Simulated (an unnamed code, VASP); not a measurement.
# Te2Pt (Moncheite) in two plane-wave programs

Aim: how closely do two programs agree when they are given the same cell, functional and k mesh? The cell is taken from a series of VASP runs on this material, whose earlier steps may have relaxed, scaled or displaced it; both programs get it as it stands.

Main program and level: unnamed code; plane waves, with VASP 6.6.1 beside it; zone-centre phonons at LDA.

## (1) Starting point

Symmetry: P-3m1, No. 164, trigonal system. The conventional cell has a = 4.017 Å, b = 4.017 Å, c = 5.122 Å, α = 90.00°, β = 90.00°, γ = 120.00°. Te has 3 Pt at 2.68 Å nearest. Nearest to Pt lie 6 Te at 2.68 Å. Farther neighbours and most contacts between anions are not listed.

Structure file:

```
Te Pt
1.0
     4.01729    0.00000    0.00000
    -2.00864    3.47907    0.00000
     0.00000    0.00000    5.12167
Te Pt
2 1
Direct
  0.33333 0.66667 0.26236
  0.66667 0.33333 0.73764
  0.00000 0.00000 0.00000
```

## (2) VASP: zone-centre phonons, LDA

Second derivatives magnify differences that forces hide, and they need a tight electronic threshold.

Lines of VASP's logs that name or quote its potential files are left out.

INCAR

```
SYSTEM = Te2Pt
PREC = Accurate
ENCUT = 400
EDIFF = 1E-08
NELM = 100
ISMEAR = 1
SIGMA = 0.2
LREAL = .FALSE.
ALGO = Normal
GGA = CA
NBANDS = 17
LASPH = .TRUE.
LORBIT = 11
LWAVE = .FALSE.
LCHARG = .FALSE.
KPAR = 2
IBRION = 8
ISIF = 2
```

POSCAR

```
Te2Pt
1.0
    4.0172852372      0.0000000000      0.0000000000
   -2.0086426186      3.4790710697      0.0000000000
    0.0000000000      0.0000000000      5.1216661010
Te Pt
2 1
Direct
    0.3333333333      0.6666666667      0.2623624959
    0.6666666667      0.3333333333      0.7376375041
    0.0000000000      0.0000000000      0.0000000000
```

KPOINTS

```
Automatic mesh
0
Gamma
11 11 8
0 0 0
```

The projector-augmented-wave data sets are Te and Pt (LDA family, release 64).

Launch:

```sh
mpirun -np 2 vasp_std
```

Numbers of over 12 decimals in the logs are rounded to 6 here.

Log:

```text
[banner, memory and clock lines left out]
running    2 mpi-ranks, on    1 nodes
 distrk:  each k-point on    1 cores,    2 groups
 distr:  one band on    1 cores,    1 groups

 POSCAR found type information on POSCAR TePt
 POSCAR found :  2 types and       3 ions
 LDA part: xc-table for (Slater(with rela. corr.)+CA(PZ))
 , standard interpolation
 POSCAR, INCAR and KPOINTS ok, starting setup
 FFT: planning ... GRIDC
 FFT: planning ... GRID_SOFT
 FFT: planning ... GRID
 WAVECAR not read
 entering main loop
       N       E                     dE             d eps       ncg     rms          rms(c)
DAV:   1     0.877657331331E+02    0.87766E+02   -0.80292E+03  3812   0.884E+02
DAV:   2    -0.130578251425E+02   -0.10082E+03   -0.98158E+02  4705   0.182E+02
DAV:   3    -0.167936853465E+02   -0.37359E+01   -0.36986E+01  4538   0.363E+01
DAV:   4    -0.168441280101E+02   -0.50443E-01   -0.50425E-01  4998   0.452E+00
DAV:   5    -0.168450110670E+02   -0.88306E-03   -0.88304E-03  4757   0.510E-01    0.138E+01
DAV:   6    -0.165307747660E+02    0.31424E+00   -0.21768E+00  3894   0.125E+01    0.887E+00
DAV:   7    -0.164224181380E+02    0.10836E+00   -0.55586E-01  3848   0.715E+00    0.384E+00
DAV:   8    -0.163865874759E+02    0.35831E-01   -0.84161E-02  4041   0.240E+00    0.948E-01
DAV:   9    -0.163853342137E+02    0.12533E-02   -0.73508E-03  4287   0.660E-01    0.475E-01
DAV:  10    -0.163852176033E+02    0.11661E-03   -0.10433E-03  4244   0.217E-01    0.843E-02
DAV:  11    -0.163851946462E+02    0.22957E-04   -0.14464E-04  4140   0.816E-02    0.356E-02
DAV:  12    -0.163851953465E+02   -0.70022E-06   -0.90082E-06  4701   0.193E-02    0.274E-02
DAV:  13    -0.163851949345E+02    0.41195E-06   -0.12582E-06  4130   0.728E-03    0.720E-03
DAV:  14    -0.163851945527E+02    0.38185E-06   -0.13943E-06  4019   0.968E-03    0.182E-03
DAV:  15    -0.163851945539E+02   -0.12708E-08   -0.69494E-08  4249   0.162E-03
   1 F= -.16385195E+02 E0= -.16384207E+02  d E =-.296146E-02
 Linear response reoptimize wavefunctions to high precision
DAV:   1    -0.163851945530E+02    0.97111E-09   -0.57388E-09  3949   0.657E-04
DAV:   2    -0.163851945530E+02   -0.34561E-10   -0.18283E-10  2016   0.927E-05
 Linear response DOF=           4
 Linear response progress:
  Degree of freedom:   1/  4
       N       E                     dE             d eps       ncg     rms          rms(c)
RMM:   1    -0.446242203793E-01   -0.44624E-01    0.33277E-02 41339   0.110E+00
RMM:   2    -0.436434294654E-01    0.98079E-03   -0.15237E-03 25725   0.225E-01    0.932E-02
RMM:   3    -0.435155238187E-01    0.12791E-03   -0.63381E-05 27194   0.492E-02    0.608E-02
RMM:   4    -0.433982800405E-01    0.11724E-03   -0.24012E-05 28198   0.263E-02    0.860E-03
RMM:   5    -0.433958019380E-01    0.24781E-05   -0.68003E-07 28536   0.556E-03    0.480E-03
RMM:   6    -0.433955924557E-01    0.20948E-06   -0.73381E-08 28876   0.181E-03    0.183E-03
RMM:   7    -0.433957850918E-01   -0.19264E-06   -0.59914E-09 29171   0.502E-04    0.687E-04
RMM:   8    -0.433955317294E-01    0.25336E-06    0.19971E-07 29501   0.163E-04    0.137E-04
RMM:   9    -0.433953962073E-01    0.13552E-06    0.90387E-08 29505   0.711E-05    0.291E-05
RMM:  10    -0.433953865593E-01    0.96480E-08    0.10499E-08 29689   0.454E-05    0.126E-05
 first order change of Fermi-energy  -0.65121E-05
 force on displaced ion       1 direction 1 :  -5.823   0.000  -0.000
 Linear response progress:
  Degree of freedom:   2/  4
       N       E                     dE             d eps       ncg     rms          rms(c)
RMM:   1    -0.562971457387E-01   -0.56297E-01    0.33030E-02  9062   0.110E+00
RMM:   2    -0.543298681557E-01    0.19673E-02   -0.16887E-03  5816   0.234E-01    0.142E-01
RMM:   3    -0.541620791380E-01    0.16779E-03   -0.14054E-04  6210   0.667E-02    0.986E-02
RMM:   4    -0.540485687537E-01    0.11351E-03   -0.58147E-05  6241   0.432E-02    0.493E-02
RMM:   5    -0.539905823064E-01    0.57986E-04   -0.16932E-05  6302   0.235E-02    0.108E-02
RMM:   6    -0.539974211569E-01   -0.68389E-05   -0.69171E-07  6373   0.503E-03    0.561E-03
RMM:   7    -0.539977514145E-01   -0.33026E-06   -0.16881E-07  6457   0.181E-03    0.132E-03
RMM:   8    -0.539969538671E-01    0.79755E-06   -0.10342E-07  6484   0.812E-04    0.463E-04
RMM:   9    -0.539966866852E-01    0.26718E-06   -0.71070E-08  6657   0.124E-04    0.954E-05
RMM:  10    -0.539966986375E-01   -0.11952E-07   -0.37276E-08  6697   0.731E-05    0.592E-05
RMM:  11    -0.539966695595E-01    0.29078E-07   -0.88154E-08  6779   0.449E-05    0.132E-05
RMM:  12    -0.539966744567E-01   -0.48971E-08   -0.46240E-08  6806   0.365E-05    0.680E-06
 first order change of Fermi-energy  -0.75354E+00
 force on displaced ion       1 direction 3 :  -0.000   0.000  -8.387
 Linear response progress:
  Degree of freedom:   3/  4
       N       E                     dE             d eps       ncg     rms          rms(c)
RMM:   1    -0.260416383370E+00   -0.26042E+00   -0.26760E-01 15549   0.327E+00
RMM:   2    -0.254350402539E+00    0.60660E-02   -0.64007E-03 13783   0.472E-01    0.166E-01
RMM:   3    -0.254358091980E+00   -0.76894E-05   -0.26012E-04 14895   0.103E-01    0.101E-01
RMM:   4    -0.254826458628E+00   -0.46837E-03   -0.36014E-04 15490   0.104E-01    0.147E-02
RMM:   5    -0.254816801767E+00    0.96569E-05   -0.20701E-05 15261   0.278E-02    0.747E-03
RMM:   6    -0.254842908007E+00   -0.26106E-04   -0.57320E-07 15781   0.482E-03    0.171E-03
RMM:   7    -0.254823175954E+00    0.19732E-04   -0.14552E-07 15695   0.180E-03    0.764E-04
RMM:   8    -0.254818834696E+00    0.43413E-05   -0.20808E-07 15635   0.111E-03    0.151E-04
RMM:   9    -0.254817760612E+00    0.10741E-05   -0.55574E-08 16495   0.436E-04    0.946E-05
RMM:  10    -0.254817830276E+00   -0.69664E-07    0.15237E-08 15916   0.210E-04    0.228E-05
RMM:  11    -0.254817832771E+00   -0.24951E-08   -0.24289E-08 16548   0.840E-05    0.110E-05
 first order change of Fermi-energy   0.46565E-04
 force on displaced ion       3 direction 1 : -12.276   0.000   0.000
 Linear response progress:
  Degree of freedom:   4/  4
       N       E                     dE             d eps       ncg     rms          rms(c)
RMM:   1    -0.271119448418E+00   -0.27112E+00   -0.26934E-01  6440   0.327E+00
RMM:   2    -0.264878568855E+00    0.62409E-02   -0.62069E-03  5625   0.487E-01    0.184E-01
RMM:   3    -0.264770747756E+00    0.10782E-03   -0.38286E-04  6105   0.120E-01    0.105E-01
RMM:   4    -0.265113063851E+00   -0.34232E-03   -0.40489E-04  6282   0.105E-01    0.226E-02
RMM:   5    -0.265169380251E+00   -0.56316E-04   -0.22353E-05  6168   0.272E-02    0.743E-03
RMM:   6    -0.265173033223E+00   -0.36530E-05   -0.33020E-07  6447   0.363E-03    0.240E-03
RMM:   7    -0.265155685726E+00    0.17347E-04   -0.63446E-08  6425   0.146E-03    0.821E-04
RMM:   8    -0.265147033573E+00    0.86522E-05   -0.30494E-08  6513   0.606E-04    0.188E-04
RMM:   9    -0.265146171758E+00    0.86181E-06   -0.38408E-09  6556   0.230E-04    0.614E-05
RMM:  10    -0.265145935507E+00    0.23625E-06   -0.30689E-09  6613   0.943E-05    0.146E-05
RMM:  11    -0.265145899817E+00    0.35690E-07   -0.27995E-08  6821   0.632E-05    0.707E-06
RMM:  12    -0.265145938048E+00   -0.38232E-07   -0.14050E-08  6760   0.540E-05    0.144E-06
RMM:  13    -0.265145931987E+00    0.60615E-08   -0.10172E-08  6681   0.516E-05    0.811E-07
 first order change of Fermi-energy  -0.32778E-03
 force on displaced ion       3 direction 3 :   0.000   0.000 -10.978
 Linear response finished
```

From OUTCAR (step 2):

```text
ion  position               nearest neighbor table
   1  0.333  0.667  0.262-   3 2.68   3 2.68   3 2.68   2 3.36   2 3.36   2 3.36   2 3.55   2 3.55
                             2 3.55
   2  0.667  0.333  0.738-   3 2.68   3 2.68   3 2.68   1 3.36   1 3.36   1 3.36   1 3.55   1 3.55
                             1 3.55
   3  0.000  0.000  0.000-   1 2.68   2 2.68   2 2.68   1 2.68   2 2.68   1 2.68

  LATTYP: Found a hexagonal cell.
 ALAT       =     4.0172852372
 C/A-ratio  =     1.2749072567

 Subroutine GETGRP returns: Found 12 space group operations
 (whereof 12 operations were pure point group operations)

The static configuration has the point symmetry D_3d.

 Found    110 irreducible k-points:

   k-points           NKPTS =    110   k-points in BZ     NKDIM =    110   number of bands    NBANDS=     17

   dimension x,y,z NGX =    28 NGY =   28 NGZ =   36
   dimension x,y,z NGXF=    56 NGYF=   56 NGZF=   72

   ENCUT  =  400.0 eV  29.40 Ry    5.42 a.u.   6.55  6.55  8.35*2*pi/ulx,y,z

   NELECT =      22.0000    total number of electrons

 k-points in reciprocal lattice and weights: Automatic mesh
   0.00000000  0.00000000  0.00000000       0.001
   0.09090909 -0.00000000  0.00000000       0.006
   0.18181818  0.00000000  0.00000000       0.006
   0.27272727 -0.00000000  0.00000000       0.006
   0.36363636  0.00000000  0.00000000       0.006
   0.45454545 -0.00000000  0.00000000       0.006
   0.09090909  0.09090909  0.00000000       0.006
   0.18181818  0.09090909  0.00000000       0.012
   0.27272727  0.09090909  0.00000000       0.012
[...]
0.27272727  0.27272727  0.50000000       0.006
   0.36363636  0.27272727  0.50000000       0.006

 average (electrostatic) potential at core
       1 -87.0398       2 -87.0398       3 -65.9410

  Total        0.0652626      0.0652626     -0.1653905      0.0000000      0.0000000     -0.0000000
  in kB        1.4607223      1.4607223     -3.7018082      0.0000000      0.0000000     -0.0000000
  external PRESSURE =      -0.2601212 kB  Pullay stress =       0.0000000 kB

  energy-cutoff  :      400.00
  volume of cell :       71.58
      direct lattice vectors                 reciprocal lattice vectors
     4.017285237  0.000000000  0.000000000     0.248924321  0.143716524  0.000000000
    -2.008642619  3.479071070  0.000000000     0.000000000  0.287433047  0.000000000
     0.000000000  0.000000000  5.121666101     0.000000000  0.000000000  0.195248964

 POSITION                                       TOTAL-FORCE (eV/Angst)
 -----------------------------------------------------------------------------------
     -0.00000      2.31938      1.34373        -0.000000      0.000000      0.036096
      2.00864      1.15969      3.77793         0.000000     -0.000000     -0.036096
      0.00000      0.00000      0.00000        -0.000000      0.000000      0.000000
 -----------------------------------------------------------------------------------
    total drift:                                0.000000     -0.000000     -0.000000

 Eigenvectors and eigenvalues of the dynamical matrix
 ----------------------------------------------------

   1 f  =    5.209261 THz    32.730750 2PiTHz  173.762234 cm-1    21.543762 meV
             X         Y         Z           dx          dy          dz
     -0.000000  2.319381  1.343733     0.000006    0.465428   -0.000000
      2.008643  1.159690  3.777933     0.000006    0.465428    0.000000
      0.000000  0.000000  0.000000    -0.000009   -0.752830    0.000000

   2 f  =    5.209261 THz    32.730750 2PiTHz  173.762234 cm-1    21.543762 meV
             X         Y         Z           dx          dy          dz
     -0.000000  2.319381  1.343733     0.465428   -0.000006   -0.000000
      2.008643  1.159690  3.777933     0.465428   -0.000006    0.000000
      0.000000  0.000000  0.000000    -0.752830    0.000009    0.000000

   3 f  =    4.927197 THz    30.958489 2PiTHz  164.353587 cm-1    20.377239 meV
             X         Y         Z           dx          dy          dz
     -0.000000  2.319381  1.343733     0.000000   -0.000000   -0.465564
      2.008643  1.159690  3.777933    -0.000000   -0.000000   -0.465564
      0.000000  0.000000  0.000000     0.000000    0.000000    0.752662

   4 f  =    4.647954 THz    29.203954 2PiTHz  155.039042 cm-1    19.222383 meV
             X         Y         Z           dx          dy          dz
     -0.000000  2.319381  1.343733    -0.000000   -0.000000   -0.707107
      2.008643  1.159690  3.777933    -0.000000   -0.000000    0.707107
      0.000000  0.000000  0.000000     0.000000    0.000000    0.000000

   5 f  =    3.247948 THz    20.407459 2PiTHz  108.339881 cm-1    13.432427 meV
             X         Y         Z           dx          dy          dz
     -0.000000  2.319381  1.343733    -0.000000   -0.707107   -0.000000
      2.008643  1.159690  3.777933     0.000000    0.707107    0.000000
      0.000000  0.000000  0.000000    -0.000000   -0.000000    0.000000

   6 f  =    3.247948 THz    20.407459 2PiTHz  108.339881 cm-1    13.432427 meV
             X         Y         Z           dx          dy          dz
     -0.000000  2.319381  1.343733     0.707107   -0.000000    0.000000
      2.008643  1.159690  3.777933    -0.707107    0.000000   -0.000000
      0.000000  0.000000  0.000000     0.000000   -0.000000    0.000000

   7 f/i=    0.000026 THz     0.000162 2PiTHz    0.000860 cm-1     0.000107 meV
             X         Y         Z           dx          dy          dz
     -0.000000  2.319381  1.343733     0.072815   -0.527328    0.000000
      2.008643  1.159690  3.777933     0.072815   -0.527328    0.000000
      0.000000  0.000000  0.000000     0.090034   -0.652028    0.000000

   8 f/i=    0.000026 THz     0.000162 2PiTHz    0.000860 cm-1     0.000107 meV
             X         Y         Z           dx          dy          dz
     -0.000000  2.319381  1.343733     0.527328    0.072815   -0.000000
      2.008643  1.159690  3.777933     0.527328    0.072815    0.000000
      0.000000  0.000000  0.000000     0.652028    0.090034    0.000000

   9 f/i=    0.001284 THz     0.008067 2PiTHz    0.042825 cm-1     0.005310 meV
             X         Y         Z           dx          dy          dz
     -0.000000  2.319381  1.343733     0.000000    0.000000    0.532212
      2.008643  1.159690  3.777933     0.000000    0.000000    0.532212
      0.000000  0.000000  0.000000    -0.000000    0.000000    0.658407

 ELASTIC MODULI CONTR FROM IONIC RELAXATION (kBar)
 Direction    XX          YY          ZZ          XY          YZ          ZX
 --------------------------------------------------------------------------------
 XX        -434.6609   -272.2611   -402.8131     -0.0000    170.3309      0.0000
 YY        -272.2611   -434.6609   -402.8131     -0.0000   -170.3309      0.0000
 ZZ        -402.8131   -402.8131   -459.0560     -0.0000     -0.0000      0.0000
 XY          -0.0000     -0.0000     -0.0000    -81.1999     -0.0000    141.2464
 YZ         170.3309   -170.3309     -0.0000     -0.0000   -357.2987      0.0000
 ZX           0.0000      0.0000      0.0000    141.2464      0.0000   -245.6967
 --------------------------------------------------------------------------------
```

(Part 1 of 2 ends here.)

[Lines on the potential files, build, host, timing and source positions are cut from VASP's logs without a mark.]

[Logs are printed without paths, hosts, clocks, repeated set-up lines and the standing remarks that a program may print on its own settings, such as how far it seeks lower states.]

[Hosts, paths, dates, database ids (printed as entryN), source tags and the programs' standing remarks are cut or masked in the printed files.]
